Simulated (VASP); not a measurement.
# CuPd (Pm-3m) in VASP: notebook

CuPd is run at these levels: r2SCAN; tasks: relaxation of cell and atoms, relaxation of the atoms.

Everything below comes from runs of VASP 6.6.1. Logs are shortened: lines on timing, memory, paths and dates and some standing lists are left out, and cuts for length are marked.

## Step 1: The cell of the first run

Symmetry: Pm-3m, No. 221, cubic system. The conventional cell has a = 2.988 Å, b = 2.988 Å, c = 2.988 Å, α = 90.00°, β = 90.00°, γ = 90.00°. Cu (site symmetry m-3m) has 8 Pd at 2.59 Å and 6 Cu at 2.99 Å within 3.4 Å. Within 3.4 Å of Pd (site symmetry m-3m) lie 8 Cu at 2.59 Å and 6 Pd at 2.99 Å.

## Step 2: Relaxation of cell and atoms, r2SCAN

POSCAR

```
CuPd
1.0
    2.9880000000      0.0000000000      0.0000000000
    0.0000000000      2.9880000000      0.0000000000
    0.0000000000      0.0000000000      2.9880000000
Cu Pd
1 1
Direct
    0.0000000000      0.0000000000      0.0000000000
    0.5000000000      0.5000000000      0.5000000000
```

INCAR.step1

```
SYSTEM = CuPd
PREC = Accurate
ENCUT = 600
ISMEAR = -1
SIGMA = 0.1
LREAL = .FALSE.
LASPH = .TRUE.
NELM = 80
GGA = PE
ALGO = Normal
EDIFF = 1E-4
LWAVE = .TRUE.
LCHARG = .FALSE.
```

INCAR.step2

```
SYSTEM = CuPd
PREC = Accurate
ENCUT = 600
EDIFF = 1E-6
ISMEAR = -1
SIGMA = 0.1
LREAL = .FALSE.
LASPH = .TRUE.
NELM = 80
ALGO = Normal
ISIF = 3
LWAVE = .FALSE.
LCHARG = .FALSE.
METAGGA = R2SCAN
LMIXTAU = .TRUE.
IBRION = 2
NSW = 80
EDIFFG = -0.01
ISTART = 1
```

KPOINTS

```
Automatic mesh
0
G
  11 11 11
  0 0 0
```

Potentials or basis: VASP PAW PBE potentials, release 64 (Cu, Pd).

Started as:

```sh
$ cat potpaw_PBE.64/Cu/POTCAR potpaw_PBE.64/Pd/POTCAR > POTCAR
$ cp INCAR.step1 INCAR
$ mpirun -np 1 vasp_std > vasp.out
$ cp INCAR.step2 INCAR
$ mpirun -np 1 vasp_std > vasp.out
```

OUTCAR:

```text
SYSTEM = CuPd
   PREC = Accurate
   ENCUT = 600
   EDIFF = 1E-6
   ISMEAR = -1
   LREAL = .FALSE.
   LASPH = .TRUE.
   NELM = 80
   ISIF = 3
   METAGGA = R2SCAN
   IBRION = 2
   NSW = 80
   EDIFFG = -0.01
   ISTART = 1

 ion  position               nearest neighbor table
   1  0.000  0.000  0.000-   2 2.59   2 2.59   2 2.59   2 2.59   2 2.59   2 2.59   2 2.59   2 2.59

   2  0.500  0.500  0.500-   1 2.59   1 2.59   1 2.59   1 2.59   1 2.59   1 2.59   1 2.59   1 2.59

  LATTYP: Found a simple cubic cell.
 ALAT       =     2.9880000000

  Lattice vectors:

 A1 = (   2.9880000000,   0.0000000000,   0.0000000000)
 A2 = (   0.0000000000,   2.9880000000,   0.0000000000)
 A3 = (   0.0000000000,   0.0000000000,   2.9880000000)

Analysis of symmetry for initial positions (statically):
=====================================================================
 Subroutine PRICEL returns:
 Original cell was already a primitive cell.

 Routine SETGRP: Setting up the symmetry group for a
 simple cubic supercell.

 Subroutine GETGRP returns: Found 48 space group operations
 (whereof 48 operations were pure point group operations)
 out of a pool of 48 trial point group operations.

The static configuration has the point symmetry O_h .

Analysis of symmetry for dynamics (positions and initial velocities):
=====================================================================
 Subroutine PRICEL returns:
 Original cell was already a primitive cell.

 Routine SETGRP: Setting up the symmetry group for a
 simple cubic supercell.

 Subroutine GETGRP returns: Found 48 space group operations
 (whereof 48 operations were pure point group operations)
 out of a pool of 48 trial point group operations.

The dynamic configuration has the point symmetry O_h .

 Subroutine INISYM returns: Found 48 space group operations
 (whereof 48 operations are pure point group operations),
 and found     1 'primitive' translations

----------------------------------------------------------------------------------------

                                     Primitive cell

  volume of cell :      26.6773

  direct lattice vectors                    reciprocal lattice vectors
     2.988000000  0.000000000  0.000000000     0.334672021  0.000000000  0.000000000
     0.000000000  2.988000000  0.000000000     0.000000000  0.334672021  0.000000000
     0.000000000  0.000000000  2.988000000     0.000000000  0.000000000  0.334672021

  length of vectors
     2.988000000  2.988000000  2.988000000     0.334672021  0.334672021  0.334672021

  position of ions in fractional coordinates (direct lattice)
     0.000000000  0.000000000  0.000000000
     0.500000000  0.500000000  0.500000000

  ion indices of the primitive-cell ions
   primitive index   ion index
                 1           1
                 2           2

----------------------------------------------------------------------------------------

 KPOINTS: Automatic mesh

Automatic generation of k-mesh.
 Grid dimensions read from file:
 generate k-points for:   11   11   11

 Generating k-lattice:

  Cartesian coordinates                     Fractional coordinates (reciprocal lattice)
     0.030424729  0.000000000  0.000000000     0.090909091  0.000000000  0.000000000
     0.000000000  0.030424729  0.000000000     0.000000000  0.090909091  0.000000000
     0.000000000  0.000000000  0.030424729     0.000000000  0.000000000  0.090909091

  Length of vectors
     0.030424729  0.030424729  0.030424729

  Shift w.r.t. Gamma in fractional coordinates (k-lattice)
     0.000000000  0.000000000  0.000000000

 Subroutine IBZKPT returns following result:
 ===========================================

 Found     56 irreducible k-points:

 Following reciprocal coordinates:
            Coordinates               Weight
  0.000000  0.000000  0.000000      1.000000
  0.090909  0.000000  0.000000      6.000000
  0.181818  0.000000  0.000000      6.000000
  0.272727  0.000000  0.000000      6.000000
  0.363636  0.000000  0.000000      6.000000
  0.454545  0.000000  0.000000      6.000000
[... 16 lines left out ...]
  0.181818  0.090909  0.090909     24.000000
  0.272727  0.090909  0.090909     24.000000
 [... further k-points ...]
   k-points           NKPTS =     56   k-points in BZ     NKDIM =     56   number of bands    NBANDS=     14
   number of dos      NEDOS =    301   number of ions     NIONS =      2
   total plane-waves  NPLWV =  13824
   dimension x,y,z NGX =    24 NGY =   24 NGZ =   24
   dimension x,y,z NGXF=    48 NGYF=   48 NGZF=   48
   ions per type =               1   1
   NGX,Y,Z   is equivalent  to a cutoff of  13.35, 13.35, 13.35 a.u.
   NGXF,Y,Z  is equivalent  to a cutoff of  26.71, 26.71, 26.71 a.u.
 SYSTEM =  CuPd
   PREC   = accura    normal or accurate (medium, high low for compatibility)
   ISTART =      1    job   : 0-new  1-cont  2-samecut
   ICHARG =      0    charge: 1-file 2-atom 10-const
   ISPIN  =      1    spin polarized calculation?
   LNONCOLLINEAR =      F non collinear calculations
   LSORBIT =      F    spin-orbit coupling
   LASPH  =      T    aspherical Exc in radial PAW
   ENCUT  =  600.0 eV  44.10 Ry    6.64 a.u.   5.97  5.97  5.97*2*pi/ulx,y,z
   NELM   =     80;   NELMIN=  2; NELMDL=  0     # of ELM steps
   EDIFF  = 0.1E-05   stopping-criterion for ELM
   LREAL  =      F    real-space projection
   EDIFFG = -.1E-01   stopping-criterion for IOM
   NSW    =     80    number of steps for IOM
   IBRION =      2    ionic relax: 0-MD 1-quasi-New 2-CG
   NFREE  =      1    steps in history (QN), initial steepest desc. (CG)
   ISIF   =      3    stress and relaxation
   ISYM   =      2    0-nonsym 1-usesym 2-fastsym
   POTIM  = 0.5000    time-step for ionic-motion
   TEBEG  =    0.0;   TEEND  =   0.0 temperature during run
   PSTRESS=    0.0 pullay stress
   NELECT =      21.0000    total number of electrons
   NUPDOWN=      -1.0000    fix difference up-down
   EMIN   =  10.00;   EMAX   =-10.00  energy-range for DOS
   EFERMI =   0.00;   METHOD = LEGACY
   ISMEAR =    -1;   SIGMA  =   0.10  broadening in eV -4-tet -1-fermi 0-gaus
   EFERMI_NEDOS =   21; number of points for ismear=-14 and -15
   IALGO  =     38    algorithm
   IMIX   =      4    mixing-type and parameters
     AMIX     =   0.40;   BMIX     =  1.00
     AMIX_MAG =   1.60;   BMIX_MAG =  1.00
  volume/ion in A,a.u.               =      13.34        90.01
  Fermi-wavevector in a.u.,A,eV,Ry     =   1.511590  2.856491 31.088010  2.284904
  Thomas-Fermi vector in A             =   2.621627
   LORBIT       =      0    0 simple, 1 ext, 2 COOP (PROOUT), +10 PAW based schemes
   METAGGA = R2SCAN    functional components
   LHFCALC =     F    Hartree Fock is set to
   AEXX    =    0.0000 exact exchange contribution
   IVDW    =     0    specifies the selected vdW correction
   LEPSILON=     F    determine dielectric tensor
   LRPA    =     F    only Hartree local field effects (RPA)
 conjugate gradient relaxation of ions
 non-spin polarized calculation
  energy-cutoff  :      600.00
  volume of cell :       26.68
 maximum number of plane-waves:       906
 NGX is ok and might be reduce to    24
   NGX = 11   NGY = 11   NGZ = 11

--------------------------------------- Ionic step        1  -------------------------------------------

 number of electron      21.0000025 magnetization

 Free energy of the ion-electron system (eV)
  ---------------------------------------------------
  ext. energy  EPLUGINS =         0.00000000
  ---------------------------------------------------
  free energy    TOTEN  =       -34.05460472 eV

  energy without entropy =      -34.01330232  energy(sigma->0) =      -34.03395352

------------------------ aborting loop because EDIFF is reached ----------------------------------------

  FORCE on cell =-STRESS in cart. coord.  units (eV):
  Direction    XX          YY          ZZ          XY          YZ          ZX
  --------------------------------------------------------------------------------------
  -------------------------------------------------------------------------------------
  Total       -0.0938826     -0.0938826     -0.0938826      0.0000000     -0.0000000     -0.0000000
  in kB       -5.6383773     -5.6383773     -5.6383773      0.0000000     -0.0000000     -0.0000000
  external PRESSURE =      -5.6383773 kB  Pullay stress =       0.0000000 kB
[... 57 lines left out ...]
  energy  without entropy=      -34.0133294247  energy(sigma->0) =      -34.03397965

--------------------------------------- Ionic step        3  -------------------------------------------

 number of electron      21.0000026 magnetization

 Free energy of the ion-electron system (eV)
  ---------------------------------------------------
  ext. energy  EPLUGINS =         0.00000000
  ---------------------------------------------------
  free energy    TOTEN  =       -34.05478456 eV

  energy without entropy =      -34.01347824  energy(sigma->0) =      -34.03413140

 E-fermi :   8.2903     XC(G=0): -13.9166

 val. band max:        8.2351421688   @ k =   0.4545   0.1818   0.0909
 cond. band min:       8.3405775077   @ k =   0.3636   0.3636   0.0909
 fundamental gap:      0.1054353390
 Fermi energy:         8.2903069601

 k-point     1 :       0.0000    0.0000    0.0000
  band No.  band energies     occupation
      1       0.3162      2.00000
      2       3.5378      2.00000
      3       3.5378      2.00000
      4       5.7218      2.00000
      5       5.7218      2.00000
      6       5.7218      2.00000
      7       7.0391      1.99999
      8       7.0391      1.99999
      9       8.0660      1.80803
     10       8.0660      1.80803
     11       8.0660      1.80803
     12      17.7422      0.00000
     13      17.7422      0.00000
     14      17.7422      0.00000
[... 375 lines left out ...]
 k-point    24 :       0.2727    0.0909    0.0909
  band No.  band energies     occupation
      1       1.9771      2.00000
      2       4.2000      2.00000
      3       4.2671      2.00000
      4       5.5155      2.00000
      5       5.5586      2.00000
      6       6.4101      2.00000
      7       6.5683      2.00000
      8       6.6260      2.00000
      9       7.1145      1.99998
     10       7.2139      1.99996
     11       7.8540      1.97485
     12      13.0453      0.00000
     13      19.2397      0.00000
     14      19.2706      0.00000

 [... further k-points ...]

------------------------ aborting loop because EDIFF is reached ----------------------------------------

  FORCE on cell =-STRESS in cart. coord.  units (eV):
  Direction    XX          YY          ZZ          XY          YZ          ZX
  --------------------------------------------------------------------------------------
  -------------------------------------------------------------------------------------
  Total       -0.0079516     -0.0079516     -0.0079516      0.0000000     -0.0000000      0.0000000
  in kB       -0.4792856     -0.4792856     -0.4792856      0.0000000     -0.0000000      0.0000000
  external PRESSURE =      -0.4792856 kB  Pullay stress =       0.0000000 kB
[... 17 lines left out ...]
  FREE ENERGIE OF THE ION-ELECTRON SYSTEM (eV)
  ---------------------------------------------------
  free  energy   TOTEN  =       -34.0547845644 eV

  energy  without entropy=      -34.0134782351  energy(sigma->0) =      -34.03413140

 reached required accuracy - stopping structural energy minimisation
```

It took 2.6 min on 1 thread of Intel Xeon 8259CL, shared host; peak memory 0.17 GiB.

Results:

| Quantity | Value |
| --- | --- |
| Free energy | -34.0548 eV |
| Relaxed volume | 13.29 Å³/atom |
| Relaxed cell | a = 2.984 Å, b = 2.984 Å, c = 2.984 Å, α = 90.00°, β = 90.00°, γ = 90.00° |
| Space group after relaxing (to 0.1 Å) | Pm-3m (No. 221) |
| Energy gained by relaxing | 0.1 meV/atom |
| Ionic steps | 3 |
| Pressure after relaxing | 0.0 GPa |
| Band gap on the k mesh | zero (an odd number of electrons rules out a gap without spin polarisation) |

The path:
```csv
step,energy change (eV),largest force (eV/Å),pressure (GPa),volume (Å³)
1,0.0000,0.0000,-0.56,26.68
2,0.0000,0.0000,0.58,26.50
3,-0.0002,0.0000,-0.05,26.58
```

Final structure:
```cif
data_structure
_symmetry_space_group_name_H-M 'P 1'
_symmetry_Int_Tables_number 1
_cell_length_a 2.9844
_cell_length_b 2.9844
_cell_length_c 2.9844
_cell_angle_alpha 90.000
_cell_angle_beta 90.000
_cell_angle_gamma 90.000
_cell_volume 26.58
loop_
_atom_site_label
_atom_site_type_symbol
_atom_site_fract_x
_atom_site_fract_y
_atom_site_fract_z
_atom_site_occupancy
Cu1 Cu 0.00000 0.00000 0.00000 1
Pd1 Pd 0.50000 0.50000 0.50000 1
```

Caveat: the PAW data sets were made with another functional, which shifts forces and pressure a little.

(Continued in part 2 of 2.)
